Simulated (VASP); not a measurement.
# HoCd (Pm-3m) in VASP: further runs

The runs below take HoCd through single point, with r2SCAN, PBE.

Everything below comes from runs of VASP 6.6.1. Logs are shortened: lines on timing, memory, paths and dates and some standing lists are left out, and cuts for length are marked.

**1. Starting point**

The structure is cubic, space group Pm-3m (No. 221). The conventional cell has a = 3.705 Å, b = 3.705 Å, c = 3.705 Å, α = 90.00°, β = 90.00°, γ = 90.00°. Ho (site symmetry m-3m) is surrounded by 8 Cd at 3.21 Å. Around Cd (site symmetry m-3m) lie 8 Ho at 3.21 Å.

The cell comes from a database or a generator and needn't be the stable form of this composition.

**2. Single point, r2SCAN, collinear spin, ferromagnetic start**

Input file INCAR:

```
SYSTEM = HoCd
PREC = Accurate
ENCUT = 280
EDIFF = 1E-6
ISMEAR = 0
SIGMA = 0.15
LREAL = .FALSE.
LASPH = .TRUE.
NELM = 100
ALGO = Normal
ISIF = 2
LWAVE = .FALSE.
LCHARG = .FALSE.
ISPIN = 2
MAGMOM = 4 0
LORBIT = 11
LMAXMIX = 6
METAGGA = R2SCAN
LMIXTAU = .TRUE.
ADDGRID = .FALSE.
```

Input file KPOINTS:

```
Automatic mesh
0
G
  4 4 4
  0 0 0
```

Input file POSCAR:

```
HoCd
1.0
    3.7049245500      0.0000000000      0.0000000000
    0.0000000000      3.7049245500      0.0000000000
    0.0000000000      0.0000000000      3.7049245500
Ho Cd
1 1
Direct
    0.5000000000      0.5000000000      0.5000000000
    0.0000000000      0.0000000000      0.0000000000
```

Potentials or basis: VASP PAW PBE potentials, release 64 (Ho, Cd).

Command:

```sh
$ cat potpaw_PBE.64/Ho/POTCAR potpaw_PBE.64/Cd/POTCAR > POTCAR
$ mpirun -np 1 vasp_std > vasp.out
```

OUTCAR:

```text
SYSTEM = HoCd
   PREC = Accurate
   ENCUT = 280
   EDIFF = 1E-6
   ISMEAR = 0
   LREAL = .FALSE.
   LASPH = .TRUE.
   NELM = 100
   ISIF = 2
   ISPIN = 2
   LORBIT = 11
   METAGGA = R2SCAN

 Found     10 irreducible k-points:

 Following reciprocal coordinates:
            Coordinates               Weight
  0.000000  0.000000  0.000000      1.000000
  0.250000  0.000000  0.000000      6.000000
  0.500000  0.000000  0.000000      3.000000
  0.250000  0.250000  0.000000     12.000000
  0.500000  0.250000  0.000000     12.000000
  0.500000  0.500000  0.000000      3.000000
   k-points           NKPTS =     10   k-points in BZ     NKDIM =     10   number of bands    NBANDS=     22
   number of dos      NEDOS =    301   number of ions     NIONS =      2
   total plane-waves  NPLWV =   8000
   dimension x,y,z NGX =    20 NGY =   20 NGZ =   20
   dimension x,y,z NGXF=    40 NGYF=   40 NGZF=   40
   ions per type =               1   1
   NGX,Y,Z   is equivalent  to a cutoff of   8.97,  8.97,  8.97 a.u.
   NGXF,Y,Z  is equivalent  to a cutoff of  17.95, 17.95, 17.95 a.u.
 SYSTEM =  HoCd
   PREC   = accura    normal or accurate (medium, high low for compatibility)
   ISTART =      0    job   : 0-new  1-cont  2-samecut
   ICHARG =      2    charge: 1-file 2-atom 10-const
   ISPIN  =      2    spin polarized calculation?
   LNONCOLLINEAR =      F non collinear calculations
   LSORBIT =      F    spin-orbit coupling
   LASPH  =      T    aspherical Exc in radial PAW
   ENCUT  =  280.0 eV  20.58 Ry    4.54 a.u.   5.05  5.05  5.05*2*pi/ulx,y,z
   NELM   =    100;   NELMIN=  2; NELMDL= -5     # of ELM steps
   EDIFF  = 0.1E-05   stopping-criterion for ELM
   LREAL  =      F    real-space projection
   EDIFFG = 0.1E-04   stopping-criterion for IOM
   NSW    =      0    number of steps for IOM
   IBRION =     -1    ionic relax: 0-MD 1-quasi-New 2-CG
   NFREE  =      0    steps in history (QN), initial steepest desc. (CG)
   ISIF   =      2    stress and relaxation
   ISYM   =      2    0-nonsym 1-usesym 2-fastsym
   POTIM  = 0.5000    time-step for ionic-motion
   TEBEG  =    0.0;   TEEND  =   0.0 temperature during run
   PSTRESS=    0.0 pullay stress
   NELECT =      33.0000    total number of electrons
   NUPDOWN=      -1.0000    fix difference up-down
   EMIN   =  10.00;   EMAX   =-10.00  energy-range for DOS
   EFERMI =   0.00;   METHOD = LEGACY
   ISMEAR =     0;   SIGMA  =   0.15  broadening in eV -4-tet -1-fermi 0-gaus
   EFERMI_NEDOS =   21; number of points for ismear=-14 and -15
   IALGO  =     38    algorithm
   IMIX   =      4    mixing-type and parameters
     AMIX     =   0.40;   BMIX     =  1.00
     AMIX_MAG =   1.60;   BMIX_MAG =  1.00
  volume/ion in A,a.u.               =      25.43       171.59
  Fermi-wavevector in a.u.,A,eV,Ry     =   1.417316  2.678339 27.331185  2.008785
  Thomas-Fermi vector in A             =   2.538559
   LORBIT       =     11    0 simple, 1 ext, 2 COOP (PROOUT), +10 PAW based schemes
   METAGGA = R2SCAN    functional components
   LHFCALC =     F    Hartree Fock is set to
   AEXX    =    0.0000 exact exchange contribution
   IVDW    =     0    specifies the selected vdW correction
   LEPSILON=     F    determine dielectric tensor
   LRPA    =     F    only Hartree local field effects (RPA)
 spin polarized calculation
 Gauss-broadening in eV      SIGMA  =   0.15
  energy-cutoff  :      280.00
  volume of cell :       50.86
 maximum number of plane-waves:       554
   NGX = 11   NGY = 11   NGZ = 11

 number of electron      32.9999851 magnetization       4.2321488

 Free energy of the ion-electron system (eV)
  ---------------------------------------------------
  ext. energy  EPLUGINS =         0.00000000
  ---------------------------------------------------
  free energy    TOTEN  =       -57.71803987 eV

  energy without entropy =      -57.64103916  energy(sigma->0) =      -57.67953952

 E-fermi :   2.8476     XC(G=0): -11.4419

 val. band max:        2.8303806586   @ k =   0.5000   0.5000   0.0000
 cond. band min:       2.9378238147   @ k =   0.2500   0.0000   0.0000
 fundamental gap:      0.1074431561
 Fermi energy:         2.8476203020

 spin component 1

 k-point     1 :       0.0000    0.0000    0.0000
  band No.  band energies     occupation
      1     -47.1732      1.00000
      2     -21.4633      1.00000
      3     -21.4633      1.00000
      4     -21.4633      1.00000
      5      -6.5080      1.00000
      6      -6.5080      1.00000
[... 14 lines left out ...]
     21       7.6599      0.00000
     22       7.6601      0.00000
[... 102 lines left out ...]
  band No.  band energies     occupation
      1     -47.1538      1.00000
      2     -21.6801      1.00000
      3     -21.6801      1.00000
      4     -21.4226      1.00000
      5      -6.5095      1.00000
      6      -6.3559      1.00000
[... 14 lines left out ...]
     21       6.2673      0.00000
     22       6.2673      0.00000

 [... further k-points ...]

 spin component 2

 k-point     1 :       0.0000    0.0000    0.0000
  band No.  band energies     occupation
      1     -45.1098      1.00000
      2     -19.9697      1.00000
      3     -19.9693      1.00000
      4     -19.9693      1.00000
      5      -6.4251      1.00000
      6      -6.4251      1.00000
[... 14 lines left out ...]
     21       8.1420      0.00000
     22       8.1423      0.00000
[... 102 lines left out ...]
  band No.  band energies     occupation
      1     -45.0882      1.00000
      2     -20.2027      1.00000
      3     -20.2027      1.00000
      4     -19.9226      1.00000
      5      -6.4447      1.00000
      6      -6.2797      1.00000
[... 14 lines left out ...]
     21       7.0120      0.00000
     22       7.0120      0.00000

 [... further k-points ...]

------------------------ aborting loop because EDIFF is reached ----------------------------------------

  FORCE on cell =-STRESS in cart. coord.  units (eV):
  Direction    XX          YY          ZZ          XY          YZ          ZX
  --------------------------------------------------------------------------------------
  -------------------------------------------------------------------------------------
  Total       -0.1543836     -0.1543836     -0.1543836     -0.0000000     -0.0000000     -0.0000000
  in kB       -4.8637775     -4.8637775     -4.8637775     -0.0000000     -0.0000000     -0.0000000
  external PRESSURE =      -4.8637775 kB  Pullay stress =       0.0000000 kB

 VOLUME and BASIS-vectors are now :
 -----------------------------------------------------------------------------
  energy-cutoff  :      280.00
  volume of cell :       50.86
      direct lattice vectors                 reciprocal lattice vectors
     3.704924550  0.000000000  0.000000000     0.269911030  0.000000000  0.000000000
     0.000000000  3.704924550  0.000000000     0.000000000  0.269911030  0.000000000
     0.000000000  0.000000000  3.704924550     0.000000000  0.000000000  0.269911030

 POSITION                                       TOTAL-FORCE (eV/Angst)
 -----------------------------------------------------------------------------------
      1.85246      1.85246      1.85246         0.000000      0.000000      0.000000
      0.00000      0.00000      0.00000         0.000000      0.000000      0.000000
 -----------------------------------------------------------------------------------
    total drift:                               -0.000000      0.000000     -0.000000

  FREE ENERGIE OF THE ION-ELECTRON SYSTEM (eV)
  ---------------------------------------------------
  free  energy   TOTEN  =       -57.7180398718 eV

  energy  without entropy=      -57.6410391624  energy(sigma->0) =      -57.67953952

 total charge

# of ion       s       p       d       f       tot
--------------------------------------------------
    1        2.073   5.741   0.376  10.331  18.521
    2        0.610   0.380   9.412   0.000  10.402
--------------------------------------------------
tot          2.683   6.121   9.789  10.331  28.924

 magnetization (x)

# of ion       s       p       d       f       tot
--------------------------------------------------
    1        0.005  -0.009   0.142   3.478   3.617
    2       -0.014   0.074   0.013   0.000   0.073
--------------------------------------------------
tot         -0.009   0.066   0.155   3.478   3.690
```

Wall time 2.4 min (1 thread of Intel Xeon Platinum 8259CL at 2.50GHz (Skylake/Cascade Lake), shared host); peak memory 0.15 GiB.

The run converged, but a check on its numbers failed (symmetry, net force, bounds or a known fault of this set-up), so they aren't taken as properties of the crystal.

Caveat: the k mesh is coarse (spacing up to 0.42 Å⁻¹), so the values aren't converged; the cutoff lies under the usual one of these potentials, so the numbers hold a large basis-set error; the magnetic or orbital state may not be the lowest; the PAW data sets were made with another functional, which shifts forces and pressure a little; spin-orbit coupling is left out, which moves the levels of the heavy elements; without U or exact exchange the f levels are misplaced, which can shift volumes.

**3. Single point, PBE, collinear spin, ferromagnetic start**

Input file INCAR:

```
SYSTEM = HoCd
  PREC = Accurate
  ENCUT = 520
  EDIFF = 1E-6
  ISMEAR = 0
  SIGMA = 0.05
  LREAL = .FALSE.
  LASPH = .TRUE.
  NELM = 120
  ALGO = Normal
  ISIF = 2
  LWAVE = .FALSE.
  LCHARG = .FALSE.
  ISPIN = 2
  MAGMOM = 4 0
  LORBIT = 11
  LMAXMIX = 6
  GGA = PE
```

Input file KPOINTS:

```
regular mesh
0
G
  7 7 7
  0 0 0
```

Input file POSCAR:

```
HoCd
3.7049
    1.000006626360      0.000000000000      0.000000000000
    0.000000000000      1.000006626360      0.000000000000
    0.000000000000      0.000000000000      1.000006626360
Ho Cd
1 1
Direct
    0.5000000000      0.5000000000      0.5000000000
    0.0000000000      0.0000000000      0.0000000000
```

Potentials or basis: VASP PAW PBE potentials, release 64 (Ho, Cd).

Command:

```sh
$ cat potpaw_PBE.64/Ho/POTCAR potpaw_PBE.64/Cd/POTCAR > POTCAR
$ mpirun -np 1 vasp_std > vasp.out
```

Run time: 60 s. Hardware: 1 thread of Intel Xeon Platinum 8375C at 2.90GHz (Ice Lake), shared host; peak memory 0.21 GiB.

Results (log left out):

| Quantity | Value |
| --- | --- |
| Free energy | -7.9778 eV |
| Pressure | 4.1 GPa |
| Band gap on the k mesh | none (metal or under the smearing width) |
| Net moment | 3.44 μB per cell |
| Site moments | Ho +3.40; Cd -0.01 μB |
| Valence electrons inside the program's atomic spheres | Ho 18.56; Cd 10.40 |

Levels at points of the mesh, in eV from the Fermi level:
Spin up:
```tsv
k point	band 14	band 15	band 16	band 17	band 18	band 19	band 20	band 21	band 22
(0.00, 0.00, 0.00)	-2.04	-2.04	-2.04	-1.94	0.59	0.59	4.83	4.84	4.85
```
Spin down:
```tsv
k point	band 11	band 12	band 13	band 14	band 15	band 16	band 17	band 18	band 19	band 20
(0.00, 0.00, 0.00)	-0.46	-0.09	-0.09	-0.09	0.79	0.79	0.94	0.94	0.94	4.96
```

Caveat: the magnetic or orbital state may not be the lowest; spin-orbit coupling is left out, which moves the levels of the heavy elements; without U or exact exchange the f levels are misplaced, which can shift volumes. The state reached can hang on the start; a lower one may exist.

**4. Single point, PBE, collinear spin, ferromagnetic start**

Input file run.py:

```python
from ase import Atoms
from ase.calculators.vasp import Vasp
from ase.dft.bandgap import bandgap

atoms = Atoms(
    ['Ho', 'Cd'],
    cell=[[3.70492455, 0.0, 0.0], [0.0, 3.70492455, 0.0], [0.0, 0.0, 3.70492455]],
    scaled_positions=[[0.5, 0.5, 0.5], [0.0, 0.0, 0.0]],
    pbc=True,
)
atoms.set_initial_magnetic_moments([4.0, 0.0])
calc = Vasp(
    directory='calc',
    xc='pbe',
    pp='PBE',
    setups={'base': 'minimal'},
    prec='Accurate',
    encut=520,
    ediff=1e-06,
    ismear=0,
    sigma=0.05,
    lreal=False,
    lasph=True,
    nelm=150,
    algo='Normal',
    isif=2,
    lwave=False,
    lcharg=True,
    ispin=2,
    lorbit=11,
    lmaxmix=6,
    lelf=True,
    lvhar=True,
    kpts=[7, 7, 7],
    gamma=True,
)
atoms.calc = calc

print('energy (eV):', atoms.get_potential_energy())
print('free energy (eV):', atoms.get_potential_energy(force_consistent=True))
print('forces (eV/A):')
print(atoms.get_forces())
print('stress (eV/A^3, Voigt):', atoms.get_stress())
print('Fermi level (eV):', calc.get_fermi_level())
print('moment (muB):', atoms.get_magnetic_moment())
print('site moments (muB):', atoms.get_magnetic_moments())
gap, top, bottom = bandgap(calc)
print('band gap (eV):', gap, 'from (spin, k, band)', top, 'to', bottom)
```

Command:

```sh
$ python run.py
```

Wall time 69 s (1 thread of Intel Xeon Platinum 8375C at 2.90GHz (Ice Lake), shared host); peak memory 0.21 GiB.

Results (log left out):

```yaml
Free_energy: -7.9778 eV
Pressure: 4.1 GPa
Band_gap_on_the_k_mesh: none (metal or under the smearing width)
Net_moment: 3.44 μB per cell
Site_moments: Ho +3.40; Cd -0.01 μB
Valence_electrons_inside_the_program's_atomic_spheres: Ho 18.56; Cd 10.40
```

Levels at points of the mesh, in eV from the Fermi level:
Spin up:
```csv
k point,band 15,band 16,band 17,band 18,band 19,band 20,band 21,band 22
"(0.00, 0.00, 0.00)",-2.04,-2.04,-1.94,0.59,0.59,4.83,4.84,4.85
```
Spin down:
| k point | band 11 | band 12 | band 13 | band 14 | band 15 | band 16 | band 17 | band 18 | band 19 | band 20 |
| --- | --- | --- | --- | --- | --- | --- | --- | --- | --- | --- |
| (0.00, 0.00, 0.00) | -0.46 | -0.09 | -0.09 | -0.09 | 0.79 | 0.79 | 0.94 | 0.94 | 0.94 | 4.96 |

Caveat: the magnetic or orbital state may not be the lowest; spin-orbit coupling is left out, which moves the levels of the heavy elements; without U or exact exchange the f levels are misplaced, which can shift volumes. The state reached can hang on the start; a lower one may exist.
